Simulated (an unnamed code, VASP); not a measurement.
## TaSb2 (C2/m) in two plane-wave programs

Wanted: the spread between two codes on one cell, functional and k mesh. The cell is taken from a series of runs on this material, whose earlier steps may have relaxed, scaled, displaced or heated it; both programs get it as it stands.

Program: the unnamed code. Level of theory: plane waves, with VASP 6.6.1 beside it; PBE. Results are calculated unless marked as measured.

## 1. Starting point

It takes space group C2/m (No. 12, monoclinic). Conventional cell: a = 10.275 Å, b = 3.698 Å, c = 8.358 Å, α = 90.00°, β = 120.53°, γ = 90.00°. Nearest to Ta lie 8 Sb at 2.86 to 2.99 Å and 1 Ta at 3.11 Å. Nearest to Sb lie 3 Sb at 2.79 to 3.06 Å and 3 Ta at 2.86 to 2.91 Å. Nearest to Sb lie 5 Ta at 2.92 to 2.99 Å. Farther neighbours are not listed.

## 2. The unnamed code: relaxation of cell and atoms, PBE

The unnamed code runs on its default PAW (the set named soft_2) files.

The relaxed volume is the usual yardstick between codes: in a stiff, nearly cubic crystal its relative difference is about their pressure difference at one cell divided by the bulk modulus.

Contents of input.yaml:

```yaml
crystal:
  lattice:
    - [5.1376696, -1.8488786, 0.0]
    - [5.1376696, 1.8488786, 0.0]
    - [-4.2456934, 0.0, 7.1993286]
  atoms:
    - { symbol: Ta, position: [0.84885688, 0.84885688, 0.81100998] }
    - { symbol: Ta, position: [0.15114312, 0.15114312, 0.18899002] }
    - { symbol: Sb, position: [0.14828423, 0.14828423, 0.53529996] }
    - { symbol: Sb, position: [0.85171577, 0.85171577, 0.46470004] }
    - { symbol: Sb, position: [0.40461722, 0.40461722, 0.11031141] }
    - { symbol: Sb, position: [0.59538278, 0.59538278, 0.88968859] }
basis:
  ecutwfc: 420
  xc_grid: 2
hamiltonian:
  xc: pbe
kpoints:
  mp_grid: { grid: [11, 11, 6] }
scf:
  occupations: { method: fermi_dirac, width: 0.05 }
  max_iter: 150
output:
  forces: true
  stress: true
relax:
  f_tol: 0.01
  max_steps: 60
  cell: {}
checkpoint:
  write: "../pbe.run"
  compress: false
  write_wavefunctions: false
  write_every: 100000
```

Started as:

```
$ dft run input.yaml --threads 1 --pin off --max-ram 2355MiB --backend cpu --events-out ev --progress --plain --runs-dir out
```

Numbers of over 12 decimals in the logs are rounded to 6 here.

The program printed:

```text
Engine: dft, aarch64-unknown-linux-gnu
Pseudopotentials: kind: paw
Pseudopotential: Ta, paw, valence charge 13, recommended cutoff 420 eV (normal), Ta.paw
Pseudopotential: Sb, paw, valence charge 15, recommended cutoff 420 eV (normal), Sb.paw
Functional definition: PBE
  parameter kappa = 0.804
  parameter beta = 0.066725
  exchange = pbe_x(kappa = kappa, mu = beta*pi^2/3)
  correlation = pbe_c(beta = beta)
Crystal: 6 atoms, lattice volume = 136.772 Å³
Basis set: ecut = 420 eV, 2653 PW (Γ), exchange–correlation on 80×80×120 points (8 copies of the dense FFT grid, shifted against one another)
Bands: 52, of which v1, the nominal top of the filled ones, is band 43 counted from 1 (42 counted from 0)
Symmetry: 4 space group operations
Space group: C2/m (ITA 12), of the structure as read, at distance tolerance 5.2e-5 Å
k-points: 204 of 726
Non-local potential: Ta, projectors of the file, l = 0: 3, l = 1: 2, l = 2: 2, l = 3: 1
Non-local potential: Sb, projectors of the file, l = 0: 2, l = 1: 2, l = 2: 2, l = 3: 2
PAW form: soft (Blöchl's): semilocal exchange-correlation on the pseudo side does not see the compensation charge
PAW one-centre angular grid: Ta, 590 points (default); XC on 64 Gauss nodes
PAW one-centre angular grid: Sb, 590 points (default); XC on 64 Gauss nodes
Initial density: superposition of atomic densities (neutral atoms: chi_scale 0, normalization atom), corrected by the library's trained network
Initial wavefunctions: pseudopotential atomic-orbital guess
Functional: x = pbe(κ = 0.804, μ = 0.219515), c = pbe(β = 0.066725)
SCF iter   1: F=—  HF=-45803.294933 eV  |F-HF|=—  |Δ(HF+E_count)|=         —  Δρ=4.40e-3  dr2=2.27e-2  ethr=1.77e-3  ⟨swp⟩=6.8  Hψ=46045  notcnv=0  defer=27
preconditioner: auto → Kerker (q_TF=auto, 2.525 Å⁻¹)  [metal: Δε(μ)=0.010 eV  Ē_g=7.069 eV  σ=0.050 eV  W_gap=0.05  n_scr=38 (ndim 8)  ℏωp=17.4 eV  f_vac=0.000  D(μ)=0.80/eV (n_scr^D=2)]
SCF iter   2: F=—  HF=-45803.295174 eV  |F-HF|=—  |Δ(HF+E_count)|=   2.41e-4  Δρ=2.60e-3  dr2=7.92e-3  ethr=2.64e-5  ⟨swp⟩=2.0  Hψ=13264  notcnv=0  defer=139
SCF iter   3: F=—  HF=-45803.295526 eV  |F-HF|=—  |Δ(HF+E_count)|=   3.52e-4  Δρ=3.15e-4  dr2=2.12e-4  ethr=9.21e-6  ⟨swp⟩=2.0  Hψ=13065  notcnv=0  defer=139
SCF iter   4: F=—  HF=-45803.295492 eV  |F-HF|=—  |Δ(HF+E_count)|=   3.42e-5  Δρ=1.14e-4  dr2=2.63e-5  ethr=2.46e-7  ⟨swp⟩=2.1  Hψ=15003  notcnv=0  defer=139
SCF iter   5: F=—  HF=-45803.295460 eV  |F-HF|=—  |Δ(HF+E_count)|=   3.22e-5  Δρ=3.57e-5  dr2=3.12e-6  ethr=3.06e-8  ⟨swp⟩=2.0  Hψ=12964  notcnv=0  defer=139
SCF iter   6: F=—  HF=-45803.295460 eV  |F-HF|=—  |Δ(HF+E_count)|=   6.63e-8  Δρ=1.03e-5  dr2=2.59e-7  ethr=3.63e-9  ⟨swp⟩=2.0  Hψ=13142  notcnv=0  defer=139
SCF iter   7: F=-45803.295460 eV  HF=-45803.295460 eV  |F-HF|=1.35e-8  |Δ(HF+E_count)|=   2.83e-8  Δρ=3.12e-6  dr2=2.60e-8  ethr=1.16e-10  ⟨swp⟩=5.0  Hψ=32850  notcnv=0
SCF 1 converged in 7 iterations: F = -45803.295460 eV  dr2 = 2.60e-8
  greatest PAW one-centre occupation: 0.999 electrons in one spin orbital (limit 2), on the Ta atom at site 1 (counted from 0), in its partial waves of l = 0
relax step   1: F+E_penalty+E_count = -45803.29545987 eV  Δ(F+E_penalty+E_count) = +0.000e0 eV  max|allowed force component| = 1.481e-1 eV/Å  Δτ_max = 0.0000 Å  P = +1.321 GPa  Ω = 136.772 Å³  (7 SCF iters, dr2 threshold 1.00e-7 eV, accepted)
[...]
relax step   3: F+E_penalty+E_count = -45803.30594472 eV  Δ(F+E_penalty+E_count) = -1.048e-2 eV  max|allowed force component| = 9.745e-3 eV/Å  Δτ_max = 0.0157 Å  P = -0.116 GPa  Ω = 138.232 Å³  energy of the carried Pulay correction = -4.435e-4 eV  (9 SCF iters, accepted)
[...]
relax step   4: F+E_penalty+E_count = -45803.30606108 eV  Δ(F+E_penalty+E_count) = -1.164e-4 eV  max|allowed force component| = 4.138e-3 eV/Å  Δτ_max = 0.0013 Å  P = +0.013 GPa  Ω = 138.065 Å³  energy of the carried Pulay correction = -3.929e-4 eV  (6 SCF iters, dr2 threshold 4.99e-8 eV, accepted)
[...]
relax step   5: F+E_penalty+E_count = -45803.30644988 eV  Δ(F+E_penalty+E_count) = -3.888e-4 eV  max|allowed force component| = 4.158e-3 eV/Å  Δτ_max = 0.0000 Å  P = +0.012 GPa  Ω = 138.065 Å³  stress off target by 2.64e-2 GPa  SCF on the basis re-selected at this cell (its energy is not comparable with the rows above)  (8 SCF iters)
basis re-selected at this cell: Δ(F+E_penalty+E_count) = -3.888e-4 eV, ΔP = -0.001 GPa vs the last step (what re-selecting the basis moved, of the pressure what is left beyond the Pulay correction that the steps carried, after the strain that the cell walked since its last selection, with what the two solves' SCF thresholds leave and, on support functions, any second-order correction that the steps lacked; it is no m [...]
SCF converged after 8 iterations
Free energy (F): -45803.306450 eV
Harris-Foulkes:  -45803.306450 eV  (|F-HF|=1.46e-11)
Internal energy: -45803.299592 eV  (E = F + TS)
E sigma→0 (E₀):  -45803.303021 eV
Entropy (-TS):   -0.006857 eV (-1.143 meV/atom)
Fermi energy:    14.158917 eV
--- Per-component energies (eV) ---
  E_band       = -766.491153
  E_kinetic    = 1564.040625
  E_local      = -6950.548859  (includes V_loc(G=0)·N_el)
  E_nonlocal   = 1482.978336
  E_hartree    = 3074.431886
  E_xc         = -992.377024
  E_vxc        = -795.913304  (∫ρ·V_xc dr)
  E_paw        = -35101.481133  (= ΣΔE_a)
  E_vpaw       = -2215.912003  (= ΣTr[D̂ρ^β])
  E_aug_tail   = 0.000282  (compensation charges beyond the density's cutoff)
  E_ewald      = -8880.343706
  E_smearing   = -0.006857  (= −TS)
  E_closure    = 0.000000  (closes the sum)
  Σ components = -45803.306450   (vs F -45803.306450, Δ=0.00e0)
--- Forces (eV/Å), atoms counted from 1 ---
  atom   1  Ta    -0.00154785     0.00000000    -0.00331434
  atom   2  Ta     0.00154785     0.00000000     0.00331434
  atom   3  Sb     0.00343744     0.00000000    -0.00140060
  atom   4  Sb    -0.00343744     0.00000000     0.00140060
  atom   5  Sb     0.00415773     0.00000000    -0.00225437
  atom   6  Sb    -0.00415773     0.00000000     0.00225437
  max |Σ_I F_I| component: 8.67e-19 eV/Å
--- Stress (GPa, compression-positive) ---
        0.001058       0.000000      -0.009681
        0.000000       0.012657       0.000000
       -0.009681       0.000000       0.022667
  P = ⅓ Tr σ = 0.0121 GPa (0.121 kbar)
--- Relaxed structure (4 steps of the walk, 3 accepted, 1 SCFs on fresh bases) ---
  F+E_penalty+E_count = -45803.30644988 eV   max|allowed force component| = 4.158e-3 eV/Å   (the final SCF, on the basis selected at the relaxed cell)
  cell:  # Å, volume = 138.0648 Å³
    - [5.174335, -1.846010, 0.00911837]
    - [5.174335, 1.846010, 0.00911837]
    - [-4.263216, -1.0094350567444671e-18, 7.219590]
  atoms:
    - { symbol: Ta, position: [0.849482, 0.849482, 0.811634] }
    - { symbol: Ta, position: [0.150518, 0.150518, 0.188366] }
    - { symbol: Sb, position: [0.148313, 0.148313, 0.534759] }
    - { symbol: Sb, position: [0.851687, 0.851687, 0.465241] }
    - { symbol: Sb, position: [0.405104, 0.405104, 0.112418] }
    - { symbol: Sb, position: [0.594896, 0.594896, 0.887582] }
```

Wall time 6.8 min (1 thread of Arm Neoverse V1, shared host); peak memory 1.1 GiB.

Reading the cycles: dr2 is the Hartree energy of the density residual (eV), the measure of convergence; HF is the Harris–Foulkes estimate of the energy, which meets the free energy F at convergence.

## 3. VASP: relaxation of cell and atoms, PBE

The same cell, functional, mesh and smearing now go to VASP, with its own data sets.

Lines of VASP's logs that name or quote its potential files are left out.

Contents of INCAR:

```
SYSTEM = TaSb2
PREC = Accurate
ENCUT = 500
EDIFF = 1E-07
NELM = 120
ISMEAR = -1
SIGMA = 0.05
LREAL = .FALSE.
ALGO = Normal
GGA = PE
NBANDS = 27
LASPH = .TRUE.
LORBIT = 11
LWAVE = .FALSE.
LCHARG = .FALSE.
ISIF = 3
IBRION = 2
NSW = 80
EDIFFG = -0.005
GGA_COMPAT = .FALSE.
NELMIN = 4
KPAR = 2
```

Contents of POSCAR:

```
TaSb2
1.0
    5.1376700000     -1.8488790000      0.0000000000
    5.1376700000      1.8488790000      0.0000000000
   -4.2456930000      0.0000000000      7.1993290000
Ta Sb
2 4
Direct
    0.8488567003      0.8488568550      0.8110098872
    0.1511429904      0.1511431450      0.1889899739
    0.1482840654      0.1482842200      0.5352998870
    0.8517156253      0.8517157799      0.4646999741
    0.4046170943      0.4046172489      0.1103113221
    0.5953825964      0.5953827510      0.8896885391
```

Contents of KPOINTS:

```
Automatic mesh
0
Gamma
11 11 6
0 0 0
```

Potentials, in the order of the species: Ta_pv and Sb (PBE family, release 64).

Started as:

```
$ mpirun -np 2 vasp_std
```

The program printed:

```text
[banner, memory and clock lines left out]
running    2 mpi-ranks, on    1 nodes
 distrk:  each k-point on    1 cores,    2 groups
 distr:  one band on    1 cores,    1 groups

 POSCAR found type information on POSCAR TaSb
 POSCAR found :  2 types and       6 ions
 LDA part: xc-table for (Slater+PW92), standard interpolation
 POSCAR, INCAR and KPOINTS ok, starting setup
 FFT: planning ... GRIDC
 FFT: planning ... GRID_SOFT
 FFT: planning ... GRID
 WAVECAR not read
 entering main loop
       N       E                     dE             d eps       ncg     rms          rms(c)
DAV:   1     0.308933605161E+03    0.30893E+03   -0.18640E+04 11680   0.133E+03
DAV:   2    -0.234733861506E+02   -0.33241E+03   -0.32677E+03 12926   0.318E+02
DAV:   3    -0.418243088159E+02   -0.18351E+02   -0.17980E+02 14049   0.679E+01
DAV:   4    -0.422465568676E+02   -0.42225E+00   -0.41887E+00 14016   0.103E+01
DAV:   5    -0.422540762755E+02   -0.75194E-02   -0.75069E-02 14636   0.152E+00    0.173E+01
DAV:   6    -0.412369030028E+02    0.10172E+01   -0.52159E+00 13991   0.108E+01    0.769E+00
DAV:   7    -0.410618955352E+02    0.17501E+00   -0.96916E-01 13928   0.396E+00    0.363E+00
DAV:   8    -0.410259618668E+02    0.35934E-01   -0.18084E-01 13839   0.241E+00    0.494E-01
DAV:   9    -0.410254495339E+02    0.51233E-03   -0.13922E-02 15015   0.554E-01    0.234E-01
DAV:  10    -0.410253373247E+02    0.11221E-03   -0.26575E-03 14066   0.280E-01    0.650E-02
DAV:  11    -0.410253661008E+02   -0.28776E-04   -0.29005E-04 14035   0.822E-02    0.222E-02
DAV:  12    -0.410253723906E+02   -0.62898E-05   -0.48952E-05 13970   0.342E-02    0.737E-03
DAV:  13    -0.410253707102E+02    0.16804E-05   -0.32883E-06 13087   0.968E-03    0.220E-03
DAV:  14    -0.410253706057E+02    0.10443E-06   -0.55346E-07 13517   0.393E-03    0.861E-04
DAV:  15    -0.410253704412E+02    0.16450E-06   -0.59518E-08  7220   0.127E-03    0.279E-04
DAV:  16    -0.410253704395E+02    0.17549E-08   -0.11398E-08  7143   0.591E-04
   1 F= -.41025370E+02 E0= -.41021982E+02  d E =-.410254E+02
[... from here on, the cycles between the ionic steps are left out ...]
   2 F= -.41022073E+02 E0= -.41018544E+02  d E =0.329750E-02
   3 F= -.41034581E+02 E0= -.41031139E+02  d E =-.921095E-02
   4 F= -.41036210E+02 E0= -.41032760E+02  d E =-.162875E-02
   5 F= -.41036380E+02 E0= -.41032924E+02  d E =-.179817E-02
   6 F= -.41036753E+02 E0= -.41033319E+02  d E =-.373132E-03
   7 F= -.41036755E+02 E0= -.41033324E+02  d E =-.375380E-03
   8 F= -.41036834E+02 E0= -.41033398E+02  d E =-.792652E-04
   9 F= -.41036844E+02 E0= -.41033405E+02  d E =-.893437E-04
  10 F= -.41036843E+02 E0= -.41033395E+02  d E =0.159004E-05
  11 F= -.41036857E+02 E0= -.41033414E+02  d E =-.122960E-04
  12 F= -.41036856E+02 E0= -.41033413E+02  d E =-.121656E-04
 curvature:  -0.50 expect dE=-0.632E-05 dE for cont linesearch -0.106E-08
 trial: gam= 0.15183 g(F)=  0.117E-04 g(S)=  0.910E-06 ort = 0.420E-06 (trialstep = 0.102E+01)
 search vector abs. value=  0.147E-04
 bond charge predicted
       N       E                     dE             d eps       ncg     rms          rms(c)
DAV:   1    -0.410368601595E+02   -0.36359E-05   -0.10532E-03 11016   0.223E-01    0.752E-03
DAV:   2    -0.410368661870E+02   -0.60275E-05   -0.70812E-05 11865   0.591E-02    0.300E-03
DAV:   3    -0.410368661997E+02   -0.12722E-07   -0.18224E-06 15116   0.922E-03    0.173E-03
DAV:   4    -0.410368662462E+02   -0.46517E-07   -0.17457E-07  9336   0.205E-03
  13 F= -.41036866E+02 E0= -.41033424E+02  d E =-.979105E-05
 trial-energy change:   -0.000010  1 .order   -0.000009   -0.000013   -0.000004
 step:   1.2797(harm=  1.5447)  dis= 0.00053  next Energy=   -41.036867 (dE=-0.104E-04)
 reached required accuracy - stopping structural energy minimisation
```

(Continued in part 2 of 2.)

[Lines on the potential files, build, host, timing and source positions are cut from VASP's logs without a mark.]

[Logs are printed without paths, hosts, clocks, repeated set-up lines and the standing remarks that a program may print on its own settings, such as how far it seeks lower states.]

[Hosts, paths, dates, database ids (printed as entryN), source tags and the programs' standing remarks are cut or masked in the printed files.]

[VASP runs that did not converge can be left out without a line of their own.]
